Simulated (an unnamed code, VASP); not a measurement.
# BaTiO3: VASP beside the unnamed code

One calculation is typed for both programs; each brings its own data sets. How far apart do they land? Of the first pair: The structure shown is the start of the unnamed-code relaxation below; VASP solves that cell, so the two are compared at the walk's first step.

Program: the unnamed code. Level of theory: plane waves, with VASP 6.6.1 beside it; PBEsol. Results are calculated unless marked as measured.

## Step 1: The structure

Symmetry: P4mm, No. 99, tetragonal system. Conventional cell: a = 3.982 Å, b = 3.982 Å, c = 4.072 Å, α = 90.00°, β = 90.00°, γ = 90.00°. Nearest to O lie 2 Ti at 1.85 to 2.22 Å and 4 Ba at 2.82 Å. Nearest to O lie 2 Ti at 2.00 Å and 4 Ba at 2.79 to 2.90 Å. Nearest to Ti lie 6 O at 1.85 to 2.22 Å. Nearest to Ba lie 12 O at 2.79 to 2.90 Å. Farther neighbours and most contacts between anions are not listed.

## Step 2: unnamed code: relaxation, PBEsol

The unnamed code runs on its PAW soft_1 files.

The two programs are compared at the cell with which this relaxation starts, whose forces are those of its first step.

input.yaml

```yaml
crystal:
  lattice:
    - [3.9818354141, 0.0, 0.0]
    - [0.0, 3.9818354141, 0.0]
    - [0.0, 0.0, 4.0721002274]
  atoms:
    - { symbol: O, position: [0.5, 0.5, 0.0278909301] }
    - { symbol: O, position: [0.5, 0.0, 0.517183806] }
    - { symbol: O, position: [0.0, 0.5, 0.517183806] }
    - { symbol: Ti, position: [0.5, 0.5, 0.4827787766] }
    - { symbol: Ba, position: [0.0, 0.0, -0.0020373187] }
kpoints:
  mp_grid: { grid: [8, 8, 8] }
hamiltonian:
  xc: pbesol
  pseudopotentials: { kind: paw, paw: { folder: soft_1 }, xc_functional: pbe }
scf:
  occupations: { method: fixed }
output:
  forces: true
  stress: true
  eigenvalues: true
relax:
  adjacent_minimum: "off"
  f_tol: 0.001
  max_steps: 60
  cell: { stress_tol: 0.01, fix: [volume] }
```

Launch:

```sh
$ dft run input.yaml --threads 4 --pin off --max-ram 16384MiB --backend cpu --events-out ev --progress --plain --runs-dir out
```

Numbers of over 12 decimals in the logs are rounded to 6 here.

The program printed:

```text
Engine: dft, aarch64-unknown-linux-gnu
Pseudopotentials: kind: paw
Pseudopotential: O, paw, valence charge 6, recommended cutoff 420 eV (normal), soft_1/O.paw
Pseudopotential: Ti, paw, valence charge 12, recommended cutoff 420 eV (normal), soft_1/Ti.paw
Pseudopotential: Ba, paw, valence charge 10, recommended cutoff 420 eV (normal), soft_1/Ba.paw
Functional definition: PBEsol
  exchange = pbesol_x
  correlation = pbesol_c
Crystal: 5 atoms, lattice volume = 64.563 Å³
Basis set: ecut = 420 eV, 1261 PW (Γ), exchange–correlation on 54×54×60 points (8 copies of the dense FFT grid, shifted against one another)
Bands: 25, of which v1, the nominal top of the filled ones, is band 20 counted from 1 (19 counted from 0)
Symmetry: 8 space group operations
Space group: P4mm (ITA 99), of the structure as read, at distance tolerance 4.0e-5 Å
k-points: 75 of 512 (time reversal used)
Non-local potential: O, projectors of the file, l = 0: 2, l = 1: 2, l = 2: 1
Non-local potential: Ti, projectors of the file, l = 0: 3, l = 1: 2, l = 2: 3, l = 3: 1
Non-local potential: Ba, projectors of the file, l = 0: 3, l = 1: 2, l = 2: 2, l = 3: 2
PAW form: soft (Blöchl's): semilocal exchange-correlation on the pseudo side does not see the compensation charge
PAW frozen core: O, regenerated for the run's functional, and the local potential with it (the file was generated under x = pbe(κ = 0.804, μ = 0.219515), c = pbe(β = 0.066725))
PAW frozen core: Ti, regenerated for the run's functional, and the local potential with it (the file was generated under x = pbe(κ = 0.804, μ = 0.219515), c = pbe(β = 0.066725))
PAW frozen core: Ba, regenerated for the run's functional, and the local potential with it (the file was generated under x = pbe(κ = 0.804, μ = 0.219515), c = pbe(β = 0.066725))
PAW one-centre angular grid: O, 110 points (default); XC on 64 Gauss nodes
PAW one-centre angular grid: Ti, 590 points (default); XC on 64 Gauss nodes
PAW one-centre angular grid: Ba, 194 points (default); XC on 64 Gauss nodes
Initial density: superposition of atomic densities (chi_scale 0.1, normalization cell, long waves kept (reshape's long-wave potential 0.00 eV rms))
Initial wavefunctions: pseudopotential atomic-orbital guess
Functional: x = pbesol(κ = 0.804, μ = 0.123457), c = pbesol(β = 0.046)
SCF iter   1: F=—  HF=-10028.085860 eV  |F-HF|=—  |Δ(HF+E_count)|=         —  Δρ=5.70e-2  dr2=2.09e0  ethr=3.10e-3  ⟨swp⟩=4.7  Hψ=7251  notcnv=0  defer=158
preconditioner: auto → Resta (q_TF=auto, 2.519 Å⁻¹)  ε∞=5.8  [insulator: Δε(μ)=2.094 eV  Ē_g=11.513 eV  n_scr=18 (ndim 8)  ℏωp=25.3 eV  f_vac=0.000  ε∞_Penn≈5.8]
SCF iter   2: F=—  HF=-10027.696232 eV  |F-HF|=—  |Δ(HF+E_count)|=   3.90e-1  Δρ=2.34e-2  dr2=4.86e-1  ethr=3.10e-3  ⟨swp⟩=2.5  Hψ=3510  notcnv=0  defer=87
SCF iter   3: F=—  HF=-10027.645114 eV  |F-HF|=—  |Δ(HF+E_count)|=   5.11e-2  Δρ=1.43e-2  dr2=1.22e-1  ethr=1.21e-3  ⟨swp⟩=2.1  Hψ=2999  notcnv=0  defer=149
SCF iter   4: F=—  HF=-10027.632341 eV  |F-HF|=—  |Δ(HF+E_count)|=   1.28e-2  Δρ=8.40e-3  dr2=5.16e-2  ethr=3.06e-4  ⟨swp⟩=2.3  Hψ=3026  notcnv=0  defer=151
SCF iter   5: F=—  HF=-10027.625665 eV  |F-HF|=—  |Δ(HF+E_count)|=   6.68e-3  Δρ=2.89e-3  dr2=5.93e-3  ethr=1.29e-4  ⟨swp⟩=2.0  Hψ=2597  notcnv=0  defer=194
SCF iter   6: F=—  HF=-10027.625384 eV  |F-HF|=—  |Δ(HF+E_count)|=   2.81e-4  Δρ=1.04e-3  dr2=6.53e-4  ethr=1.48e-5  ⟨swp⟩=2.2  Hψ=2783  notcnv=0  defer=219
SCF iter   7: F=—  HF=-10027.625328 eV  |F-HF|=—  |Δ(HF+E_count)|=   5.62e-5  Δρ=1.62e-4  dr2=1.26e-5  ethr=1.63e-6  ⟨swp⟩=2.0  Hψ=2890  notcnv=0  defer=157
SCF iter   8: F=—  HF=-10027.625168 eV  |F-HF|=—  |Δ(HF+E_count)|=   1.59e-4  Δρ=4.32e-5  dr2=1.02e-6  ethr=3.15e-8  ⟨swp⟩=2.3  Hψ=3286  notcnv=0  defer=75
SCF iter   9: F=-10027.625169 eV  HF=-10027.625169 eV  |F-HF|=6.37e-11  |Δ(HF+E_count)|=   2.63e-7  Δρ=6.49e-6  dr2=3.59e-8  ethr=2.50e-10  ⟨swp⟩=8.2  Hψ=10554  notcnv=0
SCF 1 converged in 9 iterations: F = -10027.625169 eV  dr2 = 3.59e-8
  greatest PAW one-centre occupation: 0.998 electrons in one spin orbital (limit 2), on the Ti atom at site 3 (counted from 0), in its partial waves of l = 0
relax step   1: F+E_penalty+E_count = -10027.62516870 eV  Δ(F+E_penalty+E_count) = +0.000e0 eV  max|allowed force component| = 1.918e-1 eV/Å  Δτ_max = 0.0000 Å  P = -3.335 GPa  Ω = 64.563 Å³  fix = [volume]  reactions: volume -3.335 GPa  (9 SCF iters, dr2 threshold 1.00e-7 eV, accepted)
[...]
relax step  10: F+E_penalty+E_count = -10027.62935062 eV  Δ(F+E_penalty+E_count) = -7.422e-5 eV  max|allowed force component| = 3.476e-4 eV/Å  Δτ_max = 0.0000 Å  P = -2.280 GPa  Ω = 64.563 Å³  fix = [volume]  reactions: volume -2.280 GPa  stress off target by 3.54e-2 GPa on what of the cell is left free  SCF on the basis re-selected at this cell (its energy is not comparable with the rows above)  (8 SCF iters)
[...]
relax step  11: F+E_penalty+E_count = -10027.62935567 eV  Δ(F+E_penalty+E_count) = -5.045e-6 eV  max|allowed force component| = 2.414e-4 eV/Å  Δτ_max = 0.0004 Å  P = -2.257 GPa  Ω = 64.563 Å³  energy of the carried Pulay correction = +1.244e-6 eV  fix = [volume]  reactions: volume -2.257 GPa  (6 SCF iters, dr2 threshold 3.13e-9 eV, accepted)
[...]
relax step  12: F+E_penalty+E_count = -10027.62934290 eV  Δ(F+E_penalty+E_count) = +1.277e-5 eV  max|allowed force component| = 2.342e-4 eV/Å  Δτ_max = 0.0000 Å  P = -2.257 GPa  Ω = 64.563 Å³  fix = [volume]  reactions: volume -2.257 GPa  stress off target by 3.02e-3 GPa on what of the cell is left free  SCF on the basis re-selected at this cell (its energy is not comparable with the rows above)  (8 SCF iters)
basis re-selected at this cell: Δ(F+E_penalty+E_count) = +1.277e-5 eV, ΔP = -0.000 GPa vs the last step (what re-selecting the basis moved, of the pressure what is left beyond the Pulay correction that the steps carried, after the strain that the cell walked since its last selection, with what the two solves' SCF thresholds leave and, on support functions, any second-order correction that the steps lacked; it is no m [...]
SCF converged after 8 iterations
Free energy (F): -10027.629343 eV
Harris-Foulkes:  -10027.629343 eV  (|F-HF|=0.00e0)
Internal energy: -10027.629343 eV  (E = F + TS)
E sigma→0 (E₀):  -10027.629343 eV
Fermi energy:    10.183538 eV
--- Per-component energies (eV) ---
  E_band       = -148.359341
  E_kinetic    = 944.517796
  E_local      = -2201.047104  (includes V_loc(G=0)·N_el)
  E_nonlocal   = 310.908931
  E_hartree    = 844.163738
  E_xc         = -527.113492
  E_vxc        = -549.643970  (∫ρ·V_xc dr)
  E_paw        = -6595.215411  (= ΣΔE_a)
  E_vpaw       = -341.424699  (= ΣTr[D̂ρ^β])
  E_aug_tail   = 0.002210  (compensation charges beyond the density's cutoff)
  E_ewald      = -2804.242697
  E_core_change = 0.396686  (= ΣΔE_core)
  E_smearing   = -0.000000  (= −TS)
  E_closure    = -0.000000  (closes the sum)
  Σ components = -10027.629343   (vs F -10027.629343, Δ=0.00e0)
--- Forces (eV/Å), atoms counted from 1 ---
  atom   1  O      0.00000000    -0.00000000    -0.00004318
  atom   2  O     -0.00000000     0.00000000     0.00006631
  atom   3  O     -0.00000000     0.00000000     0.00006631
  atom   4  Ti     0.00000000    -0.00000000     0.00014493
  atom   5  Ba    -0.00000000     0.00000000    -0.00023419
  max |Σ_I F_I| component: 1.88e-7 eV/Å
--- Stress (GPa, compression-positive) ---
       -2.258951      -0.000000       0.000000
       -0.000000      -2.258951      -0.000000
        0.000000      -0.000000      -2.254426
  P = ⅓ Tr σ = -2.2574 GPa (-22.574 kbar)
--- Band table (eV; the first three rows and the last of 75) ---
  k-point 0: bands = [... 16 lower, 8.8570, 9.5375, 9.7241, 9.7241, 12.0211, 12.5258, 12.5258, 14.4068, ... 1 higher]
  k-point 1: bands = [... 16 lower, 8.7387, 9.2694, 9.6924, 9.6924, 12.0377, 12.7213, 12.7213, 14.4036, ... 1 higher]
  k-point 2: bands = [... 16 lower, 8.4790, 8.7429, 9.6072, 9.6072, 12.0785, 13.1709, 13.1709, 14.4018, ... 1 higher]
  k-point 74: bands = [... 16 lower, 7.6797, 9.8557, 9.8557, 10.1835, 14.3798, 14.3798, 14.4555, 16.4665, ... 1 higher]
--- Relaxed structure (10 steps of the walk, 9 accepted, 2 SCFs on fresh bases) ---
  F+E_penalty+E_count = -10027.62934290 eV   max|allowed force component| = 2.342e-4 eV/Å   (the final SCF, on the basis selected at the relaxed cell)
  cell:  # Å, volume = 64.5632 Å³
    - [3.965194, 0, 0]
    - [0, 3.965194, 0.0]
    - [0, 0.0, 4.106351]
  atoms:
    - { symbol: O, position: [0.500000, 0.500000, 0.033695] }
    - { symbol: O, position: [0.500000, 0, 0.518650] }
    - { symbol: O, position: [0, 0.500000, 0.518650] }
    - { symbol: Ti, position: [0.500000, 0.500000, 0.477785] }
    - { symbol: Ba, position: [0, 0, -0.00577881] }
```

The job ended after 48 s (4 threads of Arm Neoverse V1, shared host; peak memory 0.5 GiB).

## Step 3: VASP: single point, PBEsol, start cell, pair 1

The same cell, functional and mesh now go to VASP, with its own data sets.

Lines of VASP's logs that name or quote its potential files are left out.

INCAR

```
SYSTEM = BaTiO3
PREC = Accurate
ENCUT = 520
EDIFF = 1E-06
NELM = 120
ISMEAR = 0
SIGMA = 0.01
LREAL = .FALSE.
ALGO = Normal
GGA = PS
NBANDS = 26
LASPH = .TRUE.
LORBIT = 11
LWAVE = .FALSE.
LCHARG = .FALSE.
ISIF = 2
GGA_COMPAT = .FALSE.
EFERMI = MIDGAP
KPAR = 2
```

POSCAR

```
BaTiO3
1.0
    3.9818350000      0.0000000000      0.0000000000
    0.0000000000      3.9818350000      0.0000000000
    0.0000000000      0.0000000000      4.0721000000
O Ti Ba
3 1 1
Direct
    0.5000001256      0.5000001256      0.0278910145
    0.5000001256      0.0000000000      0.5171837627
    0.0000000000      0.5000001256      0.5171837627
    0.5000001256      0.5000001256      0.4827789101
    0.0000000000      0.0000000000      0.9979627219
```

KPOINTS

```
Automatic mesh
0
Gamma
8 8 8
0 0 0
```

PAW data sets: O, Ti_sv and Ba_sv (PBE family, release 64).

Launch:

```sh
$ mpirun -np 2 vasp_std
```

The program printed:

```text
[banner, memory and clock lines left out]
running    2 mpi-ranks, on    1 nodes
 distrk:  each k-point on    1 cores,    2 groups
 distr:  one band on    1 cores,    1 groups

 POSCAR found type information on POSCAR O TiBa
 POSCAR found :  3 types and       5 ions
|                                                                             |
|               ----> ADVICE to this user running VASP <----                  |
|                                                                             |
|     You enforced a specific xc type in the INCAR file but a different       |
|     [... a line on the potential file left out ...]
|     I HOPE YOU KNOW WHAT YOU ARE DOING!                                     |
|                                                                             |

 LDA part: xc-table for (Slater+PW92), standard interpolation
 POSCAR, INCAR and KPOINTS ok, starting setup
 FFT: planning ... GRIDC
 FFT: planning ... GRID_SOFT
 FFT: planning ... GRID
 WAVECAR not read
 entering main loop
       N       E                     dE             d eps       ncg     rms          rms(c)
DAV:   1     0.447797584842E+03    0.44780E+03   -0.21128E+04  3900   0.167E+03
DAV:   2    -0.283306895676E+01   -0.45063E+03   -0.43411E+03  4642   0.457E+02
DAV:   3    -0.498368193828E+02   -0.47004E+02   -0.46709E+02  5476   0.143E+02
DAV:   4    -0.520622259501E+02   -0.22254E+01   -0.22220E+01  5906   0.275E+01
DAV:   5    -0.521270437861E+02   -0.64818E-01   -0.64804E-01  5348   0.362E+00    0.230E+01
DAV:   6    -0.422226048360E+02    0.99044E+01   -0.60880E+01  5810   0.710E+01    0.993E+00
DAV:   7    -0.421674233585E+02    0.55181E-01   -0.10538E+01  5218   0.235E+01    0.678E+00
DAV:   8    -0.419917041256E+02    0.17572E+00   -0.10108E+00  4940   0.946E+00    0.268E+00
DAV:   9    -0.420133080729E+02   -0.21604E-01   -0.23016E-01  5430   0.314E+00    0.114E+00
DAV:  10    -0.420019241108E+02    0.11384E-01   -0.88382E-02  5088   0.272E+00    0.501E-01
DAV:  11    -0.419995248307E+02    0.23993E-02   -0.10055E-02  5956   0.857E-01    0.949E-02
DAV:  12    -0.419993553948E+02    0.16944E-03   -0.11811E-03  4386   0.266E-01    0.383E-02
DAV:  13    -0.419993457606E+02    0.96342E-05   -0.16446E-04  5376   0.125E-01    0.196E-02
DAV:  14    -0.419993408527E+02    0.49078E-05   -0.67565E-05  5974   0.823E-02    0.153E-02
DAV:  15    -0.419993385445E+02    0.23082E-05   -0.19987E-05  5156   0.423E-02    0.425E-03
DAV:  16    -0.419993383510E+02    0.19355E-06   -0.28935E-06  3278   0.186E-02
   1 F= -.41999338E+02 E0= -.41999338E+02  d E =0.000000E+00
```

OUTCAR, selected parts (step 3):

```text
ion  position               nearest neighbor table
   1  0.500  0.500  0.028-   4 1.85   4 2.22   5 2.82   5 2.82   5 2.82   5 2.82
   2  0.500  0.000  0.517-   4 2.00   4 2.00   5 2.79   5 2.79   5 2.90   5 2.90
   3  0.000  0.500  0.517-   4 2.00   4 2.00   5 2.79   5 2.79   5 2.90   5 2.90
   4  0.500  0.500  0.483-   1 1.85   2 2.00   3 2.00   2 2.00   3 2.00   1 2.22   5 3.44   5 3.44
                             5 3.44   5 3.44   5 3.51   5 3.51   5 3.51   5 3.51
   5  0.000  0.000  0.998-   2 2.79   3 2.79   2 2.79   3 2.79   1 2.82   1 2.82   1 2.82   1 2.82
                             3 2.90   2 2.90   3 2.90   2 2.90   4 3.44   4 3.44   4 3.44   4 3.44

  LATTYP: Found a simple tetragonal cell.
 ALAT       =     3.9818350000
 C/A-ratio  =     1.0226691965

 Subroutine GETGRP returns: Found  8 space group operations
 (whereof  8 operations were pure point group operations)

The static configuration has the point symmetry C_4v.

 Found     75 irreducible k-points:

   k-points           NKPTS =     75   k-points in BZ     NKDIM =     75   number of bands    NBANDS=     26

   dimension x,y,z NGX =    30 NGY =   30 NGZ =   30
   dimension x,y,z NGXF=    60 NGYF=   60 NGZF=   60

   ENCUT  =  520.0 eV  38.22 Ry    6.18 a.u.   7.40  7.40  7.57*2*pi/ulx,y,z

   NELECT =      40.0000    total number of electrons

 k-points in reciprocal lattice and weights: Automatic mesh
   0.00000000  0.00000000  0.00000000       0.002
   0.12500000  0.00000000  0.00000000       0.008
   0.25000000  0.00000000  0.00000000       0.008
   0.37500000  0.00000000  0.00000000       0.008
   0.50000000  0.00000000  0.00000000       0.004
   0.12500000  0.12500000  0.00000000       0.008
   0.25000000  0.12500000  0.00000000       0.016
   0.37500000  0.12500000  0.00000000       0.016
   0.50000000  0.12500000  0.00000000       0.008
[...]
0.50000000  0.37500000  0.50000000       0.008
   0.50000000  0.50000000  0.50000000       0.002

 average (electrostatic) potential at core
       1 -69.8792       2 -69.6997       3 -69.6997       4 -76.6968       5 -32.8678

 E-fermi :   4.6094

 k-point     1 :       0.0000    0.0000    0.0000
  band No.  band energies     occupation
    ...
     16       2.3129      2.00000
     17       2.4989      2.00000
     18       3.2205      2.00000
     19       3.3196      2.00000
     20       3.3196      2.00000
     21       5.4811      0.00000
     22       5.8583      0.00000
     23       5.8583      0.00000
     24       7.8072      0.00000
     25       7.9156      0.00000
    ...

 k-point     2 :       0.1250    0.0000    0.0000
  band No.  band energies     occupation
    ...
     16       2.1741      2.00000
     17       2.4138      2.00000
     18       2.9324      2.00000
     19       3.1542      2.00000
     20       3.2643      2.00000
     21       5.7860      0.00000
     22       5.8949      0.00000
     23       5.9846      0.00000
     24       7.8859      0.00000
     25       8.2584      0.00000
    ...

 k-point     3 :       0.2500    0.0000    0.0000
  band No.  band energies     occupation
    ...
     16       1.9367      2.00000
     17       2.1326      2.00000
     18       2.4294      2.00000
     19       2.8621      2.00000
     20       3.0077      2.00000
     21       5.9067      0.00000
     22       6.4686      0.00000
     23       6.4864      0.00000
     24       7.8841      0.00000
     25       8.9502      0.00000
    ...

  Total       -0.6399251     -0.6399251     -0.6109655      0.0000000      0.0000000      0.0000000
  in kB      -15.8801566    -15.8801566    -15.1615044      0.0000000      0.0000000      0.0000000
  external PRESSURE =     -15.6406059 kB  Pullay stress =       0.0000000 kB

  energy-cutoff  :      520.00
  volume of cell :       64.56
      direct lattice vectors                 reciprocal lattice vectors
     3.981835000  0.000000000  0.000000000     0.251140492  0.000000000  0.000000000
     0.000000000  3.981835000  0.000000000     0.000000000  0.251140492  0.000000000
     0.000000000  0.000000000  4.072100000     0.000000000  0.000000000  0.245573537

 POSITION                                       TOTAL-FORCE (eV/Angst)
 -----------------------------------------------------------------------------------
      1.99092      1.99092      0.11358         0.000000      0.000000      0.143693
      1.99092      0.00000      2.10602         0.000000     -0.000000     -0.030909
      0.00000      1.99092      2.10602         0.000000     -0.000000     -0.030909
      1.99092      1.99092      1.96592         0.000000     -0.000000     -0.099804
      0.00000      0.00000      4.06380         0.000000     -0.000000      0.017929
 -----------------------------------------------------------------------------------
    total drift:                               -0.002293     -0.002293      0.000151

  FREE ENERGIE OF THE ION-ELECTRON SYSTEM (eV)
  ---------------------------------------------------
  free  energy   TOTEN  =       -41.9993383510 eV

  energy  without entropy=      -41.9993383510  energy(sigma->0) =      -41.99933835

 total charge
# of ion       s       p       d       tot
------------------------------------------
    1        1.563   3.445   0.000   5.008
    2        1.558   3.448   0.000   5.006
    3        1.558   3.448   0.000   5.006
    4        2.219   6.276   1.757  10.253
    5        2.003   5.632   0.333   7.968
--------------------------------------------------
tot          8.902  22.249   2.091  33.242

[... 3 further parts left out ...]
```

This run has no spin polarisation, so a moment on Ti, if there is one, isn't seen. Harder data sets than Ba_sv exist (the GW ones), and pressures, volumes and forces can shift noticeably with them. The PAW data sets were made with PBE, which is usual practice but a small mismatch for other functionals.

## Step 4: Comparison

Known differences besides the potentials themselves: fixed occupations in the unnamed code, narrow Gaussian smearing in VASP; the cutoff is 420 eV in the unnamed code and 520 eV in VASP; the unnamed code makes its cores anew for this functional, VASP keeps those of its PBE data sets. Total energies have different zeros and are not compared.

Forces (eV/Å; atoms numbered as in POSCAR):

| atom | unnamed code x, y, z | VASP x, y, z |
| --- | --- | --- |
| O1 | 0.000, 0.000, 0.192 | 0.000, 0.000, 0.144 |
| O2 | 0.000, 0.000, -0.013 | 0.000, 0.000, -0.031 |
| O3 | 0.000, 0.000, -0.013 | 0.000, 0.000, -0.031 |
| Ti4 | 0.000, 0.000, -0.149 | 0.000, 0.000, -0.100 |
| Ba5 | 0.000, 0.000, -0.016 | 0.000, 0.000, 0.018 |

The forces differ by 21 meV/Å r.m.s., which is 44.8 % of the r.m.s. force of 0.047 eV/Å (both taken over all components).

## Step 5: unnamed code: relaxation, PBEsol

This run makes the geometry at which the two programs are then compared.

The structure compared here is the end of the unnamed-code relaxation.

This is the run of step 2 again, met here at its other cell.

(Part 1 of 2 ends here.)

[Lines on the potential files, build, host, timing and source positions are cut from VASP's logs without a mark.]

[Logs are printed without paths, hosts, clocks, repeated set-up lines and the standing remarks that a program may print on its own settings, such as how far it seeks lower states.]

[Hosts, paths, dates, database ids (printed as entryN), source tags and the programs' standing remarks are cut or masked in the printed files.]

[VASP runs that did not converge can be left out without a line of their own.]
